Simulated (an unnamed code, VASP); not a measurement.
# ZnAg in VASP and in the unnamed code

```
Zn Ag
1.0
     3.12412    0.00000    0.00000
     0.00000    3.12412    0.00000
     0.00000    0.00000    3.12412
Zn Ag
1 1
Direct
  0.50000 0.50000 0.50000
  0.00000 0.00000 0.00000
```

Change from the starting cell: volume scaled by 0.97.

Alike in both runs: task single point; functional PBE; k mesh 10 × 10 × 10; occupations fermi-dirac, width 0.03 eV; no spin polarisation.

|  | VASP | unnamed code |
| --- | --- | --- |
| version | VASP 6.6.1 | unnamed code |
| potentials or method | VASP PAW PBE potentials, release 64 (Zn, Ag), cutoff 520 eV | all-electron LAPW, scalar-relativistic |

```tsv
	VASP	unnamed code	unnamed code less VASP
pressure (GPa)	6.1	6.1	-0.05
```

The unnamed code ran all-electron here, so the differences hold the error of VASP's frozen core and of both bases.
